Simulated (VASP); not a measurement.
# BaScO2F (P4/mmm) in VASP: further runs, part 2 of 2

VASP 6.6.1. Earlier steps stand in the parts before.

## Step 3: Single point, PBEsol (strain +0.1312 x Voigt [1, 1, 0, 0, 0, 0])

The input, INCAR:

```
ALGO = Normal
EDIFF = 1E-6
ENCUT = 520
GGA = PS
ISIF = 2
ISMEAR = 0
LASPH = True
LCHARG = False
LREAL = False
LWAVE = False
NBANDS = 28
NELM = 80
PREC = Accurate
SIGMA = 0.05
```

The input, KPOINTS:

```
k-points
0
Gamma
  6 6 6
```

The input, POSCAR:

```
BaScO2F
1.0
    4.7588984464      0.0000000000      0.0000000000
    0.0000000000      4.7588984464      0.0000000000
    0.0000000000      0.0000000000      4.2114130000
Ba Sc O F
1 1 2 1
Direct
    0.5000000000      0.5000000000      0.5000000000
    0.0000000000      0.0000000000      0.0000000000
    0.5000000000      0.0000000000      0.0000000000
    0.0000000000      0.5000000000      0.0000000000
    0.0000000000      0.0000000000      0.5000000000
```

Potentials or basis: VASP PAW PBE potentials, release 64 (Ba_sv, Sc_sv, O, F).

Run with:

```bash
$ cat potpaw_PBE.64/Ba_sv/POTCAR potpaw_PBE.64/Sc_sv/POTCAR potpaw_PBE.64/O/POTCAR potpaw_PBE.64/F/POTCAR > POTCAR
$ mpirun -np 1 vasp_std > vasp.out
```

Run time: 61 s. Hardware: 1 thread of Intel Xeon 6975P-C (Granite Rapids), shared host; peak memory 0.27 GiB.

The run converged. Its results:

```yaml
Free_energy: -36.1874 eV
Pressure: -18.5 GPa
Band_gap_on_the_k_mesh: 2.39 eV (least direct gap 2.68 eV)
```

Stress tensor (GPa, compression positive):
```
-22.26   0.00   0.00
  0.00 -22.26   0.00
  0.00   0.00 -10.96
```

Levels at points of the mesh, in eV from the valence-band top:
```tsv
k point	band 16	band 17	band 18	band 19	band 20	band 21	band 22	band 23	band 24	band 25
(0.00, 0.00, 0.00)	-1.34	-0.62	-0.45	-0.29	-0.29	2.39	2.46	2.46	2.95	3.33
(0.50, 0.00, 0.00)	-1.21	-1.12	-0.93	-0.89	-0.86	2.57	3.25	3.40	3.72	4.31
(0.50, 0.50, 0.00)	-2.35	-1.94	-1.22	-1.22	-0.12	3.26	3.26	3.70	3.79	5.20
(0.00, 0.00, 0.50)	-1.78	-1.60	-1.20	-0.48	-0.48	2.71	3.25	3.25	3.71	4.48
(0.50, 0.00, 0.50)	-1.47	-1.18	-1.17	-0.81	-0.64	3.09	3.43	3.71	3.83	5.40
(0.50, 0.50, 0.50)	-1.91	-1.54	-0.76	-0.76	0.00	3.75	3.75	3.85	3.92	4.65
```

Caveat: the cell differs from its parent crystal (strain +0.1312 x Voigt [1, 1, 0, 0, 0, 0]); the pressure is far from zero, so the cell isn’t at rest at this level; the potentials were made for another functional, which shifts forces and pressure; spin-orbit coupling is left out, which moves the levels of the heavy elements. A k mesh can miss the band edges.

## Step 4: Single point, PBEsol (strain +0.1500 x Voigt [1, 1, 0, 0, 0, 0])

The input, INCAR:

```
SYSTEM = BaScO2F
PREC = Accurate
ENCUT = 520
EDIFF = 1E-7
ISMEAR = 0
SIGMA = 0.05
LREAL = .False.
LASPH = .True.
NELM = 100
ALGO = Normal
ISIF = 2
LWAVE = .False.
LCHARG = .True.
GGA = PS
LELF = .True.
LVHAR = .True.
NBANDS = 28
```

The input, KPOINTS:

```
Automatic mesh
0
Gamma
  6 6 6
  0 0 0
```

POSCAR, as its differences from that of step 3:

```diff
@@ -2,4 +2,4 @@
 1.0
-    4.7588984464      0.0000000000      0.0000000000
-    0.0000000000      4.7588984464      0.0000000000
+    4.8379890500      0.0000000000      0.0000000000
+    0.0000000000      4.8379890500      0.0000000000
     0.0000000000      0.0000000000      4.2114130000
```

Potentials or basis: VASP PAW PBE potentials, release 64 (Ba_sv, Sc_sv, O, F).

Run with:

```bash
$ cat potpaw_PBE.64/Ba_sv/POTCAR potpaw_PBE.64/Sc_sv/POTCAR potpaw_PBE.64/O/POTCAR potpaw_PBE.64/F/POTCAR > POTCAR
$ mpirun -np 1 vasp_std > vasp.out
```

OUTCAR:

```text
SYSTEM = BaScO2F
   PREC = Accurate
   ENCUT = 520
   EDIFF = 1E-7
   ISMEAR = 0
   LREAL = .False.
   LASPH = .True.
   NELM = 100
   ISIF = 2
   GGA = PS

 ion  position               nearest neighbor table
   1  0.500  0.500  0.500-   3 3.21   4 3.21   3 3.21   4 3.21   3 3.21   3 3.21   4 3.21   4 3.21
                             2 4.02   2 4.02   2 4.02   2 4.02   2 4.02   2 4.02   2 4.02   2 4.02
   2  0.000  0.000  0.000-   5 2.11   5 2.11   3 2.42   4 2.42   4 2.42   3 2.42   1 4.02   1 4.02
                             1 4.02   1 4.02   1 4.02   1 4.02   1 4.02   1 4.02
   3  0.500  0.000  0.000-   2 2.42   2 2.42   1 3.21   1 3.21   1 3.21   1 3.21
   4  0.000  0.500  0.000-   2 2.42   2 2.42   1 3.21   1 3.21   1 3.21   1 3.21
[... 952 lines left out ...]
  Total      -14.0677580    -14.0677580     -6.8915754      0.0000000      0.0000000      0.0000000
  in kB     -228.6535120   -228.6535120   -112.0137925      0.0000000      0.0000000      0.0000000
  external PRESSURE =    -189.7736055 kB  Pullay stress =       0.0000000 kB

 VOLUME and BASIS-vectors are now :
 -----------------------------------------------------------------------------
  energy-cutoff  :      520.00
  volume of cell :       98.57
      direct lattice vectors                 reciprocal lattice vectors
     4.837989050  0.000000000  0.000000000     0.206697450  0.000000000  0.000000000
     0.000000000  4.837989050  0.000000000     0.000000000  0.206697450  0.000000000
     0.000000000  0.000000000  4.211413000     0.000000000  0.000000000  0.237449996

 POSITION                                       TOTAL-FORCE (eV/Angst)
 -----------------------------------------------------------------------------------
      2.41899      2.41899      2.10571         0.000000      0.000000      0.000000
      0.00000      0.00000      0.00000         0.000000      0.000000      0.000000
      2.41899      0.00000      0.00000         0.000000      0.000000      0.000000
      0.00000      2.41899      0.00000         0.000000      0.000000      0.000000
      0.00000      0.00000      2.10571         0.000000      0.000000      0.000000
 -----------------------------------------------------------------------------------
    total drift:                                0.000000      0.000000     -0.000000

  FREE ENERGIE OF THE ION-ELECTRON SYSTEM (eV)
  ---------------------------------------------------
  free  energy   TOTEN  =       -35.7400500943 eV

  energy  without entropy=      -35.7400500943  energy(sigma->0) =      -35.74005009
```

Run time: 73 s. Hardware: 1 thread of Intel Xeon 6975P-C (Granite Rapids), shared host; peak memory 0.27 GiB.

What came out:

- Free energy: -35.7401 eV
- Pressure: -19.0 GPa
- Band gap on the k mesh: 2.28 eV (least direct gap 2.56 eV)

Caveat: the cell differs from its parent crystal (strain +0.1500 x Voigt [1, 1, 0, 0, 0, 0]); the pressure is far from zero, so the cell isn’t at rest at this level; the potentials were made for another functional, which shifts forces and pressure; spin-orbit coupling is left out, which moves the levels of the heavy elements.

## Step 5: The runs side by side

| cell | gap on the mesh (eV) | pressure (GPa) |
| --- | --- | --- |
| a = 4.680, b = 4.680, c = 4.211 Å, 5 atoms | 2.50 | -17.8 |
| a = 4.759, b = 4.759, c = 4.211 Å, 5 atoms | 2.39 | -18.5 |
| a = 4.838, b = 4.838, c = 4.211 Å, 5 atoms | 2.28 | -19.0 |

Alike in all rows: task single point; level PBEsol; potentials or basis VASP PAW PBE potentials, release 64 (Ba_sv, Sc_sv, O, F); no spin polarisation; k mesh 6 × 6 × 6; cutoff (eV) 520; smearing gaussian 0.05 eV.

Caveats: the pressure is far from zero, so the cell isn’t at rest at this level; the potentials were made for another functional, which shifts forces and pressure; spin-orbit coupling is left out, which moves the levels of the heavy elements.

Total energies depend on the potentials used, so only differences within one code and one set of settings carry meaning.
